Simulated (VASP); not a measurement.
# MgZrF6 (P1) in VASP: single point with PBEsol

Aim: the single point of MgZrF6 with PBEsol.

All numbers are computed with VASP 6.6.1; they aren't measurements. Logs are shortened: lines on timing, memory, paths and dates and some standing lists are left out, and cuts for length are marked.

**1. The cell of the first run**

The typed cell holds 8 atoms: a = 5.505 Å, b = 5.400 Å, c = 5.347 Å, α = 60.13°, β = 62.99°, γ = 59.42°.

**2. Single point, PBEsol (atoms moved at random and the cell strained at random)**

Contents of INCAR:

```
SYSTEM = MgZrF6
PREC = Accurate
ENCUT = 520
EDIFF = 1E-6
ISMEAR = 0
SIGMA = 0.02
LREAL = .FALSE.
LASPH = .TRUE.
NELM = 80
ALGO = Normal
ISIF = 2
LWAVE = .FALSE.
LCHARG = .FALSE.
GGA = PS
NBANDS = 38
```

Contents of KPOINTS:

```
regular mesh
0
G
  6 6 6
  0 0 0
```

Contents of POSCAR:

```
MgZrF6
1.0
   -0.1157322403      3.7765719125      4.0033305336
    3.7710285695      0.0220138514      3.8655844419
    3.8459235203      3.7137207717     -0.0528810995
Mg Zr F
1 1 6
Direct
    0.4962312092      0.4918255104      0.5133600248
    0.0129889130      0.0012161434     -0.0067602528
    0.7534342394      0.2435517309      0.2483360642
    0.2448004720      0.7624637907      0.7398234634
    0.2582708273      0.7499237224      0.2375311942
    0.7473948964      0.2476251845      0.7565272557
    0.2452982132      0.2587234333      0.7455970102
    0.7415849907      0.7446692307      0.2655839866
```

Potentials or basis: VASP PAW PBE potentials, release 64 (Mg, Zr_sv, F).

Command:

```
$ cat potpaw_PBE.64/Mg/POTCAR potpaw_PBE.64/Zr_sv/POTCAR potpaw_PBE.64/F/POTCAR > POTCAR
$ mpirun -np 1 vasp_std > vasp.out
```

OUTCAR:

```text
SYSTEM = MgZrF6
   PREC = Accurate
   ENCUT = 520
   EDIFF = 1E-6
   ISMEAR = 0
   LREAL = .FALSE.
   LASPH = .TRUE.
   NELM = 80
   ISIF = 2
   GGA = PS

 ion  position               nearest neighbor table
   1  0.496  0.492  0.513-   6 1.85   5 1.92   7 1.92   4 1.92   8 1.97   3 1.99   2 3.73   2 3.75

   2  0.013  0.001  0.993-   5 1.83   6 1.88   4 1.90   3 1.93   7 1.94   8 2.10   1 3.73   1 3.75

   3  0.753  0.244  0.248-   2 1.93   1 1.99
   4  0.245  0.762  0.740-   2 1.90   1 1.92
   5  0.258  0.750  0.238-   2 1.83   1 1.92
   6  0.747  0.248  0.757-   1 1.85   2 1.88
   7  0.245  0.259  0.746-   1 1.92   2 1.94
   8  0.742  0.745  0.266-   1 1.97   2 2.10

  LATTYP: Found a triclinic cell.
 ALAT       =     5.3465546013
 B/A-ratio  =     1.3969505961
 C/A-ratio  =     1.0100634960
 COS(alpha) =     0.0083913018
 COS(beta)  =     0.4980523746
 COS(gamma) =     0.6905000905

  Lattice vectors:

 A1 = (   3.8459235203,   3.7137207717,  -0.0528810995)
 A2 = (  -0.0408372895,   7.4682788328,   0.0848649922)
 A3 = (   3.7710285695,   0.0220138514,   3.8655844419)

Analysis of symmetry for initial positions (statically):
=====================================================================
 Subroutine PRICEL returns:
 Original cell was already a primitive cell.

 Routine SETGRP: Setting up the symmetry group for a
 triclinic supercell.

 Subroutine GETGRP returns: Found  1 space group operations
 (whereof  1 operations were pure point group operations)
 out of a pool of  2 trial point group operations.

The static configuration has the point symmetry C_1 .

Analysis of symmetry for dynamics (positions and initial velocities):
=====================================================================
 Subroutine PRICEL returns:
 Original cell was already a primitive cell.

 Routine SETGRP: Setting up the symmetry group for a
 triclinic supercell.

 Subroutine GETGRP returns: Found  1 space group operations
 (whereof  1 operations were pure point group operations)
 out of a pool of  2 trial point group operations.

The dynamic configuration has the point symmetry C_1 .

 Subroutine INISYM returns: Found  1 space group operations
 (whereof  1 operations are pure point group operations),
[... 109 lines left out ...]
   LREAL  =      F    real-space projection
   EDIFFG = 0.1E-04   stopping-criterion for IOM
   NSW    =      0    number of steps for IOM
   IBRION =     -1    ionic relax: 0-MD 1-quasi-New 2-CG
   NFREE  =      0    steps in history (QN), initial steepest desc. (CG)
   ISIF   =      2    stress and relaxation
   ISYM   =      2    0-nonsym 1-usesym 2-fastsym
   POTIM  = 0.5000    time-step for ionic-motion
   TEBEG  =    0.0;   TEEND  =   0.0 temperature during run
   PSTRESS=    0.0 pullay stress
   NELECT =      56.0000    total number of electrons
   NUPDOWN=      -1.0000    fix difference up-down
   EMIN   =  10.00;   EMAX   =-10.00  energy-range for DOS
   EFERMI =   0.00;   METHOD = LEGACY
   ISMEAR =     0;   SIGMA  =   0.02  broadening in eV -4-tet -1-fermi 0-gaus
   EFERMI_NEDOS =   21; number of points for ismear=-14 and -15
   IALGO  =     38    algorithm
   IMIX   =      4    mixing-type and parameters
     AMIX     =   0.40;   BMIX     =  1.00
     AMIX_MAG =   1.60;   BMIX_MAG =  1.00
  volume/ion in A,a.u.               =      14.29        96.40
  Fermi-wavevector in a.u.,A,eV,Ry     =   1.290645  2.438965 22.664086  1.665763
  Thomas-Fermi vector in A             =   2.422463
   LORBIT       =      0    0 simple, 1 ext, 2 COOP (PROOUT), +10 PAW based schemes
   GGA     = PS    functional components
   LHFCALC =     F    Hartree Fock is set to
   AEXX    =    0.0000 exact exchange contribution
   IVDW    =     0    specifies the selected vdW correction
   LEPSILON=     F    determine dielectric tensor
   LRPA    =     F    only Hartree local field effects (RPA)
 non-spin polarized calculation
 Gauss-broadening in eV      SIGMA  =   0.02
  energy-cutoff  :      520.00
  volume of cell :      114.29
 maximum number of plane-waves:      3097
 NGX is ok and might be reduce to    42
   NGX = 21   NGY = 21   NGZ = 19

 number of electron      56.0000001 magnetization

 Free energy of the ion-electron system (eV)
  ---------------------------------------------------
  ext. energy  EPLUGINS =         0.00000000
  ---------------------------------------------------
  free energy    TOTEN  =       -50.97594447 eV

  energy without entropy =      -50.97594447  energy(sigma->0) =      -50.97594447

 E-fermi :  -1.6798     XC(G=0):  -8.7350

 val. band max:       -1.8318349318   @ k =   0.0000   0.0000   0.0000
 cond. band min:       5.2281751091   @ k =   0.0000   0.0000   0.0000
 fundamental gap:      7.0600100408
 Fermi energy:        -1.6797846442

 k-point     1 :       0.0000    0.0000    0.0000
  band No.  band energies     occupation
      1     -47.4811      2.00000
      2     -27.3719      2.00000
      3     -26.7824      2.00000
      4     -26.2967      2.00000
      5     -22.9966      2.00000
      6     -22.4330      2.00000
[... 973 lines left out ...]
     37      12.0736      0.00000
     38      12.3030      0.00000

 [... further k-points ...]

------------------------ aborting loop because EDIFF is reached ----------------------------------------

  FORCE on cell =-STRESS in cart. coord.  units (eV):
  Direction    XX          YY          ZZ          XY          YZ          ZX
  --------------------------------------------------------------------------------------
  -------------------------------------------------------------------------------------
  Total       10.8346122     20.6516376      3.4794784     -0.0151140     -0.0786801      0.6547219
  in kB      151.8907715    289.5159616     48.7789172     -0.2118840     -1.1030186      9.1785675
  external PRESSURE =     163.3952168 kB  Pullay stress =       0.0000000 kB

 VOLUME and BASIS-vectors are now :
 -----------------------------------------------------------------------------
  energy-cutoff  :      520.00
  volume of cell :      114.29
      direct lattice vectors                 reciprocal lattice vectors
    -0.115732240  3.776571913  4.003330534    -0.125622393  0.131828697  0.121798807
     3.771028569  0.022013851  3.865584442     0.131835721 -0.134665659  0.130849098
     3.845923520  3.713720772 -0.052881100     0.126966947  0.136010214 -0.124635770

 POSITION                                       TOTAL-FORCE (eV/Angst)
 -----------------------------------------------------------------------------------
      3.77160      3.79136      3.86062        -0.459496     -0.488673      0.715046
      3.82301      3.73770      0.00418         0.866443     -1.304115     -1.934680
      1.78633      3.77301      3.94458         2.003101      0.062150     -0.035540
      5.69225      3.68879      3.88826        -2.229810     -0.073861     -0.136616
      3.71162      1.87401      3.92028        -0.100047      4.382117     -0.086689
      3.75685      5.63757      3.90928         0.059626     -2.596840     -0.237534
      3.81477      3.70102      1.94270         0.055255     -0.025027      1.256181
      3.74376      3.80335      5.83335        -0.195074      0.044250      0.459832
 -----------------------------------------------------------------------------------
    total drift:                                0.001663      0.000435      0.000563

  FREE ENERGIE OF THE ION-ELECTRON SYSTEM (eV)
  ---------------------------------------------------
  free  energy   TOTEN  =       -50.9759444699 eV

  energy  without entropy=      -50.9759444699  energy(sigma->0) =      -50.97594447
```

OSZICAR:

```text
N       E                     dE             d eps       ncg     rms          rms(c)
DAV:   1     0.472094869794E+03    0.47209E+03   -0.32020E+04  8512   0.142E+03
DAV:   2    -0.268916090338E+02   -0.49899E+03   -0.48701E+03 10164   0.375E+02
DAV:   3    -0.552256803762E+02   -0.28334E+02   -0.28236E+02 11422   0.912E+01
DAV:   4    -0.563121170006E+02   -0.10864E+01   -0.10844E+01 13032   0.127E+01
DAV:   5    -0.563203196824E+02   -0.82027E-02   -0.82024E-02 10476   0.126E+00    0.421E+01
DAV:   6    -0.508473271940E+02    0.54730E+01   -0.17751E+01  9484   0.314E+01    0.189E+01
DAV:   7    -0.509515407967E+02   -0.10421E+00   -0.17318E+00 10960   0.620E+00    0.104E+01
DAV:   8    -0.509948014928E+02   -0.43261E-01   -0.32492E-01  9342   0.412E+00    0.299E+00
DAV:   9    -0.509721120116E+02    0.22689E-01   -0.11629E-01  9306   0.219E+00    0.656E-01
DAV:  10    -0.509755898307E+02   -0.34778E-02   -0.87155E-03  8740   0.819E-01    0.269E-01
DAV:  11    -0.509756495990E+02   -0.59768E-04   -0.57893E-04 10458   0.227E-01    0.648E-02
DAV:  12    -0.509759135265E+02   -0.26393E-03   -0.36702E-04  8748   0.156E-01    0.235E-02
DAV:  13    -0.509759239003E+02   -0.10374E-04   -0.32399E-05 10796   0.565E-02    0.220E-02
DAV:  14    -0.509759443301E+02   -0.20430E-04   -0.27506E-05  8788   0.361E-02    0.688E-03
DAV:  15    -0.509759444699E+02   -0.13978E-06   -0.10905E-06  7858   0.106E-02
   1 F= -.50975944E+02 E0= -.50975944E+02  d E =-.929841E-29
```

stdout:

```text
POSCAR found type information on POSCAR MgZrF
 POSCAR found :  3 types and       8 ions
 scaLAPACK will be used
 -----------------------------------------------------------------------------
|                                                                             |
|                                                                             |
|     You enforced a specific xc type in the INCAR file but a different       |
|     I HOPE YOU KNOW WHAT YOU ARE DOING!                                     |
|                                                                             |
 -----------------------------------------------------------------------------

 LDA part: xc-table for (Slater+PW92), standard interpolation
 POSCAR, INCAR and KPOINTS ok, starting setup
 FFT: planning ... GRIDC
 FFT: planning ... GRID_SOFT
 FFT: planning ... GRID
 WAVECAR not read
 entering main loop
```

It took 7.9 min on 1 thread of Intel Xeon Platinum 8259CL at 2.50GHz (Skylake/Cascade Lake), shared host; peak memory 0.53 GiB.

Results:

- Free energy: -50.9759 eV
- Pressure: 16.3 GPa
- Largest force: 4.384 eV/Å
- Band gap on the k mesh: 7.06 eV

Forces on the atoms (eV/Å):
```
Mg  -0.459 -0.489  0.715
Zr   0.866 -1.304 -1.935
F    2.003  0.062 -0.036
F   -2.230 -0.074 -0.137
F   -0.100  4.382 -0.087
F    0.060 -2.597 -0.238
F    0.055 -0.025  1.256
F   -0.195  0.044  0.460
```

Stress tensor (GPa, compression positive):
```
15.19 -0.02  0.92
-0.02 28.95 -0.11
 0.92 -0.11  4.88
```

Levels at points of the mesh, in eV from the valence-band top:
```csv
k point,band 25,band 26,band 27,band 28,band 29,band 30,band 31,band 32
"(0.00, 0.00, 0.00)",-0.97,-0.65,-0.10,0.00,7.06,7.29,7.46,7.62
"(0.50, 0.00, 0.00)",-1.11,-0.94,-0.26,-0.13,7.29,7.47,7.66,9.60
"(0.00, 0.50, 0.00)",-1.09,-0.91,-0.40,-0.37,7.26,7.46,7.69,9.89
"(0.50, 0.50, 0.00)",-1.28,-0.67,-0.62,-0.60,7.43,7.49,7.65,9.88
"(0.00, 0.00, 0.50)",-1.13,-1.07,-0.37,-0.13,7.28,7.47,7.65,9.73
"(0.50, 0.00, 0.50)",-1.04,-0.99,-0.60,0.00,7.18,7.62,7.85,9.95
"(0.00, 0.50, 0.50)",-1.14,-1.11,-0.59,-0.11,7.32,7.45,7.84,9.82
"(0.50, 0.50, 0.50)",-1.11,-1.03,-0.39,-0.26,7.26,7.46,7.68,9.85
```

Caveat: the cell differs from its parent crystal (atoms moved at random and the cell strained at random); the cell stands under pressure; the PAW data sets were made with another functional, which shifts forces and pressure a little.
